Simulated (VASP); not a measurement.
# Ga2Cu (P4/mmm) in VASP: a series of runs

The runs below take Ga2Cu through electric field gradients, with PBEsol.

Program: VASP 6.6.1. These are calculated values, not measurements. Logs are shortened: lines on timing, memory, paths and dates and some standing lists are left out, and cuts for length are marked.

## Step 1: The cell of the first run

Symmetry: P4/mmm, No. 123, tetragonal system. Conventional cell: a = 2.839 Å, b = 2.839 Å, c = 5.858 Å, α = 90.00°, β = 90.00°, γ = 90.00°. Within 3.2 Å of Ga (site symmetry 4mm) lie 5 Ga at 2.40 to 2.84 Å and 4 Cu at 2.65 Å. Within 3.5 Å of Cu (site symmetry 4/mmm) lie 8 Ga at 2.65 Å and 4 Cu at 2.84 Å.

## Step 2: Electric field gradients, PBEsol (15.74 Å³/atom)

Input file INCAR:

```
SYSTEM = Ga2Cu
  PREC = Accurate
  ENCUT = 520
  EDIFF = 1E-8
  ISMEAR = -1
  SIGMA = 0.08
  LREAL = .FALSE.
  LASPH = .TRUE.
  NELM = 100
  ALGO = Normal
  ISIF = 2
  LWAVE = .FALSE.
  LCHARG = .FALSE.
  GGA = PS
  LEFG = .TRUE.
  NBANDS = 26
```

Input file KPOINTS:

```
regular mesh
0
G
  14 14 7
  0 0 0
```

Input file POSCAR:

```
Ga2Cu
1.0
    2.8394020624      0.0000000000      0.0000000000
    0.0000000000      2.8394020624      0.0000000000
    0.0000000000      0.0000000000      5.8583988136
Ga Cu
2 1
Direct
    0.5000000000      0.5000000000      0.2950000000
    0.5000000000      0.5000000000      0.7050000000
    0.0000000000      0.0000000000      0.0000000000
```

Potentials or basis: VASP PAW PBE potentials, release 64 (Ga_d, Cu).

Started as:

```bash
> cat potpaw_PBE.64/Ga_d/POTCAR potpaw_PBE.64/Cu/POTCAR > POTCAR
> mpirun -np 1 vasp_std > vasp.out
```

OUTCAR:

```text
SYSTEM = Ga2Cu
   PREC = Accurate
   ENCUT = 520
   EDIFF = 1E-8
   ISMEAR = -1
   LREAL = .FALSE.
   LASPH = .TRUE.
   NELM = 100
   ISIF = 2
   GGA = PS

 ion  position               nearest neighbor table
   1  0.500  0.500  0.295-   2 2.40   3 2.65   3 2.65   3 2.65   3 2.65
   2  0.500  0.500  0.705-   1 2.40   3 2.65   3 2.65   3 2.65   3 2.65
   3  0.000  0.000  0.000-   1 2.65   2 2.65   1 2.65   2 2.65   1 2.65   2 2.65   1 2.65   2 2.65

  LATTYP: Found a simple tetragonal cell.
 ALAT       =     2.8394020624
 C/A-ratio  =     2.0632508834

  Lattice vectors:

 A1 = (   2.8394020624,   0.0000000000,   0.0000000000)
 A2 = (   0.0000000000,   2.8394020624,   0.0000000000)
 A3 = (   0.0000000000,   0.0000000000,   5.8583988136)

Analysis of symmetry for initial positions (statically):
=====================================================================
 Subroutine PRICEL returns:
 Original cell was already a primitive cell.

 Routine SETGRP: Setting up the symmetry group for a
 simple tetragonal supercell.

 Subroutine GETGRP returns: Found 16 space group operations
 (whereof 16 operations were pure point group operations)
 out of a pool of 16 trial point group operations.

The static configuration has the point symmetry D_4h.

Analysis of symmetry for dynamics (positions and initial velocities):
=====================================================================
 Subroutine PRICEL returns:
 Original cell was already a primitive cell.

 Routine SETGRP: Setting up the symmetry group for a
 simple tetragonal supercell.

 Subroutine GETGRP returns: Found 16 space group operations
 (whereof 16 operations were pure point group operations)
 out of a pool of 16 trial point group operations.

The dynamic configuration has the point symmetry D_4h.

 Subroutine INISYM returns: Found 16 space group operations
 (whereof 16 operations are pure point group operations),
 and found     1 'primitive' translations

----------------------------------------------------------------------------------------

                                     Primitive cell

  volume of cell :      47.2316

  direct lattice vectors                    reciprocal lattice vectors
     2.839402062  0.000000000  0.000000000     0.352186826  0.000000000  0.000000000
     0.000000000  2.839402062  0.000000000     0.000000000  0.352186826  0.000000000
     0.000000000  0.000000000  5.858398814     0.000000000  0.000000000  0.170695105

  length of vectors
     2.839402062  2.839402062  5.858398814     0.352186826  0.352186826  0.170695105

  position of ions in fractional coordinates (direct lattice)
     0.500000000  0.500000000  0.295000000
     0.500000000  0.500000000  0.705000000
     0.000000000  0.000000000  0.000000000

  ion indices of the primitive-cell ions
   primitive index   ion index
                 1           1
                 2           2
                 3           3

----------------------------------------------------------------------------------------

 KPOINTS: regular mesh

Automatic generation of k-mesh.
 Grid dimensions read from file:
 generate k-points for:   14   14    7

 Generating k-lattice:

  Cartesian coordinates                     Fractional coordinates (reciprocal lattice)
     0.025156202  0.000000000  0.000000000     0.071428571  0.000000000  0.000000000
     0.000000000  0.025156202  0.000000000     0.000000000  0.071428571  0.000000000
     0.000000000  0.000000000  0.024385015     0.000000000  0.000000000  0.142857143

  Length of vectors
     0.025156202  0.025156202  0.024385015

  Shift w.r.t. Gamma in fractional coordinates (k-lattice)
     0.000000000  0.000000000  0.000000000

 Subroutine IBZKPT returns following result:
 ===========================================

 Found    144 irreducible k-points:

 Following reciprocal coordinates:
            Coordinates               Weight
  0.000000  0.000000  0.000000      1.000000
  0.071429  0.000000  0.000000      4.000000
  0.142857  0.000000  0.000000      4.000000
  0.214286  0.000000  0.000000      4.000000
  0.285714  0.000000  0.000000      4.000000
  0.357143  0.000000  0.000000      4.000000
[... 16 lines left out ...]
  0.285714  0.214286  0.000000      8.000000
  0.357143  0.214286  0.000000      8.000000
 [... further k-points ...]
   k-points           NKPTS =    144   k-points in BZ     NKDIM =    144   number of bands    NBANDS=     26
   number of dos      NEDOS =    301   number of ions     NIONS =      3
   total plane-waves  NPLWV =  27648
   dimension x,y,z NGX =    24 NGY =   24 NGZ =   48
   dimension x,y,z NGXF=    48 NGYF=   48 NGZF=   96
   ions per type =               2   1
   NGX,Y,Z   is equivalent  to a cutoff of  14.05, 14.05, 13.62 a.u.
   NGXF,Y,Z  is equivalent  to a cutoff of  28.10, 28.10, 27.24 a.u.
 SYSTEM =  Ga2Cu
   PREC   = accura    normal or accurate (medium, high low for compatibility)
   ISTART =      0    job   : 0-new  1-cont  2-samecut
   ICHARG =      2    charge: 1-file 2-atom 10-const
   ISPIN  =      1    spin polarized calculation?
   LNONCOLLINEAR =      F non collinear calculations
   LSORBIT =      F    spin-orbit coupling
   LASPH  =      T    aspherical Exc in radial PAW
   ENCUT  =  520.0 eV  38.22 Ry    6.18 a.u.   5.28  5.28 10.89*2*pi/ulx,y,z
   NELM   =    100;   NELMIN=  2; NELMDL= -5     # of ELM steps
   EDIFF  = 0.1E-07   stopping-criterion for ELM
   LREAL  =      F    real-space projection
   EDIFFG = 0.1E-06   stopping-criterion for IOM
   NSW    =      0    number of steps for IOM
   IBRION =     -1    ionic relax: 0-MD 1-quasi-New 2-CG
   NFREE  =      0    steps in history (QN), initial steepest desc. (CG)
   ISIF   =      2    stress and relaxation
   ISYM   =      2    0-nonsym 1-usesym 2-fastsym
   POTIM  = 0.5000    time-step for ionic-motion
   TEBEG  =    0.0;   TEEND  =   0.0 temperature during run
   PSTRESS=    0.0 pullay stress
   NELECT =      37.0000    total number of electrons
   NUPDOWN=      -1.0000    fix difference up-down
   EMIN   =  10.00;   EMAX   =-10.00  energy-range for DOS
   EFERMI =   0.00;   METHOD = LEGACY
   ISMEAR =    -1;   SIGMA  =   0.08  broadening in eV -4-tet -1-fermi 0-gaus
   EFERMI_NEDOS =   21; number of points for ismear=-14 and -15
   IALGO  =     38    algorithm
   IMIX   =      4    mixing-type and parameters
     AMIX     =   0.40;   BMIX     =  1.00
     AMIX_MAG =   1.60;   BMIX_MAG =  1.00
  volume/ion in A,a.u.               =      15.74       106.24
  Fermi-wavevector in a.u.,A,eV,Ry     =   1.509146  2.851872 30.987550  2.277521
  Thomas-Fermi vector in A             =   2.619506
   LORBIT       =      0    0 simple, 1 ext, 2 COOP (PROOUT), +10 PAW based schemes
   GGA     = PS    functional components
   LHFCALC =     F    Hartree Fock is set to
   AEXX    =    0.0000 exact exchange contribution
   IVDW    =     0    specifies the selected vdW correction
   LEPSILON=     F    determine dielectric tensor
   LRPA    =     F    only Hartree local field effects (RPA)
 non-spin polarized calculation
  energy-cutoff  :      520.00
  volume of cell :       47.23
 maximum number of plane-waves:      1298
 NGX is ok and might be reduce to    24
   NGX = 11   NGY = 11   NGZ = 21

 number of electron      37.0000007 magnetization

 Free energy of the ion-electron system (eV)
  ---------------------------------------------------
  ext. energy  EPLUGINS =         0.00000000
  ---------------------------------------------------
  free energy    TOTEN  =       -11.23407082 eV

  energy without entropy =      -11.21563412  energy(sigma->0) =      -11.22485247

 E-fermi :   6.3528     XC(G=0): -11.7872

 val. band max:        6.3493747073   @ k =   0.4286   0.0714   0.1429
 cond. band min:       6.3609725378   @ k =   0.3571   0.2143   0.4286
 fundamental gap:      0.0115978305
 Fermi energy:         6.3527957331

 k-point     1 :       0.0000    0.0000    0.0000
  band No.  band energies     occupation
      1      -8.8721      2.00000
      2      -8.7897      2.00000
      3      -8.7339      2.00000
      4      -8.5440      2.00000
      5      -8.5440      2.00000
      6      -8.4293      2.00000
[... 18 lines left out ...]
     25      16.8555      0.00000
     26      17.8785      0.00000
[... 644 lines left out ...]
      4      -8.5692      2.00000
      5      -8.5290      2.00000
      6      -8.5102      2.00000
[... 18 lines left out ...]
     25      15.9533      0.00000
     26      16.3456      0.00000

 [... further k-points ...]
[... 5 lines left out ...]
  --------------------------------------------------------------------------------------
  -------------------------------------------------------------------------------------
  Total       -1.5487051     -1.5487051     -0.5673113      0.0000000      0.0000000      0.0000000
  in kB      -52.5347417    -52.5347417    -19.2441748      0.0000000      0.0000000      0.0000000
  external PRESSURE =     -41.4378861 kB  Pullay stress =       0.0000000 kB

 VOLUME and BASIS-vectors are now :
 -----------------------------------------------------------------------------
  energy-cutoff  :      520.00
  volume of cell :       47.23
      direct lattice vectors                 reciprocal lattice vectors
     2.839402062  0.000000000  0.000000000     0.352186826  0.000000000  0.000000000
     0.000000000  2.839402062  0.000000000     0.000000000  0.352186826  0.000000000
     0.000000000  0.000000000  5.858398814     0.000000000  0.000000000  0.170695105

 POSITION                                       TOTAL-FORCE (eV/Angst)
 -----------------------------------------------------------------------------------
      1.41970      1.41970      1.72823         0.000000     -0.000000     -1.013149
      1.41970      1.41970      4.13017        -0.000000      0.000000      1.013149
      0.00000      0.00000      0.00000         0.000000      0.000000      0.000000
 -----------------------------------------------------------------------------------
    total drift:                                0.000000     -0.000000      0.000000

  FREE ENERGIE OF THE ION-ELECTRON SYSTEM (eV)
  ---------------------------------------------------
  free  energy   TOTEN  =       -11.2340708204 eV

  energy  without entropy=      -11.2156341217  energy(sigma->0) =      -11.22485247

 Electric field gradients (V/A^2)
---------------------------------------------------------------------
 ion       V_xx      V_yy      V_zz      V_xy      V_xz      V_yz
---------------------------------------------------------------------
   1      27.885    27.885   -55.770     0.000    -0.000    -0.000
   2      27.885    27.885   -55.770    -0.000     0.000     0.000
   3      -1.397    -1.397     2.795    -0.000    -0.000    -0.000
---------------------------------------------------------------------

 Electric field gradients after diagonalization (V/A^2)
 (convention: |V_zz| > |V_xx| > |V_yy|)
----------------------------------------------------------------------
 ion       V_xx      V_yy      V_zz     asymmetry (V_yy - V_xx)/ V_zz
----------------------------------------------------------------------
   1      27.885    27.885   -55.770       0.000
   2      27.885    27.885   -55.770       0.000
   3      -1.397    -1.397     2.795       0.000
----------------------------------------------------------------------

           NMR quadrupolar parameters

 Cq : quadrupolar parameter    Cq=e*Q*V_zz/h
 eta: asymmetry parameters     (V_yy - V_xx)/ V_zz
 Q  : nuclear electric quadrupole moment in mb (millibarn)
----------------------------------------------------------------------
 ion       Cq(MHz)       eta       Q (mb)
----------------------------------------------------------------------
   1      -0.135       0.000       1.000
   2      -0.135       0.000       1.000
   3       0.007       0.000       1.000
----------------------------------------------------------------------
```

Run time: 4.4 min. Hardware: 1 thread of Intel Xeon 8259CL, shared host; peak memory 0.29 GiB.

What came out:

* Free energy: -11.2341 eV
* Pressure: -4.1 GPa
* Largest force: 1.013 eV/Å
* Band gap on the k mesh: zero (an odd number of electrons rules out a gap without spin polarisation)
* Largest electric field gradient by atom: Ga -55.8; Cu +2.8 V/Å²

Forces on the atoms (eV/Å):
```
Ga   0.000  0.000 -1.013
Ga   0.000  0.000  1.013
Cu   0.000  0.000  0.000
```

Levels at points of the mesh, in eV from the Fermi level:
```csv
k point,band 16,band 17,band 18,band 19,band 20,band 21
"(0.00, 0.00, 0.00)",-3.20,-3.20,-2.86,6.26,6.55,6.55
"(0.50, 0.00, 0.00)",-3.09,-2.36,-2.31,-2.09,-0.84,1.81
"(0.50, 0.50, 0.00)",-2.10,-2.03,-2.03,1.29,2.38,2.55
```

Electric field gradients, principal values (V/Å²):
```tsv
atom	least	middle	greatest (by size)
1 Ga	27.885	27.885	-55.770
2 Ga	27.885	27.885	-55.770
3 Cu	-1.397	-1.397	2.795
```

Caveat: the cell stands under tension; without QUAD_EFG the Cq values of the log hold for a quadrupole moment of 1 mb, not for the nuclei; the PAW data sets were made with another functional, which shifts forces and pressure a little.

[end of part 1 of 2]

The gap in the log of VASP goes by the Fermi energy; the results here count the filled bands.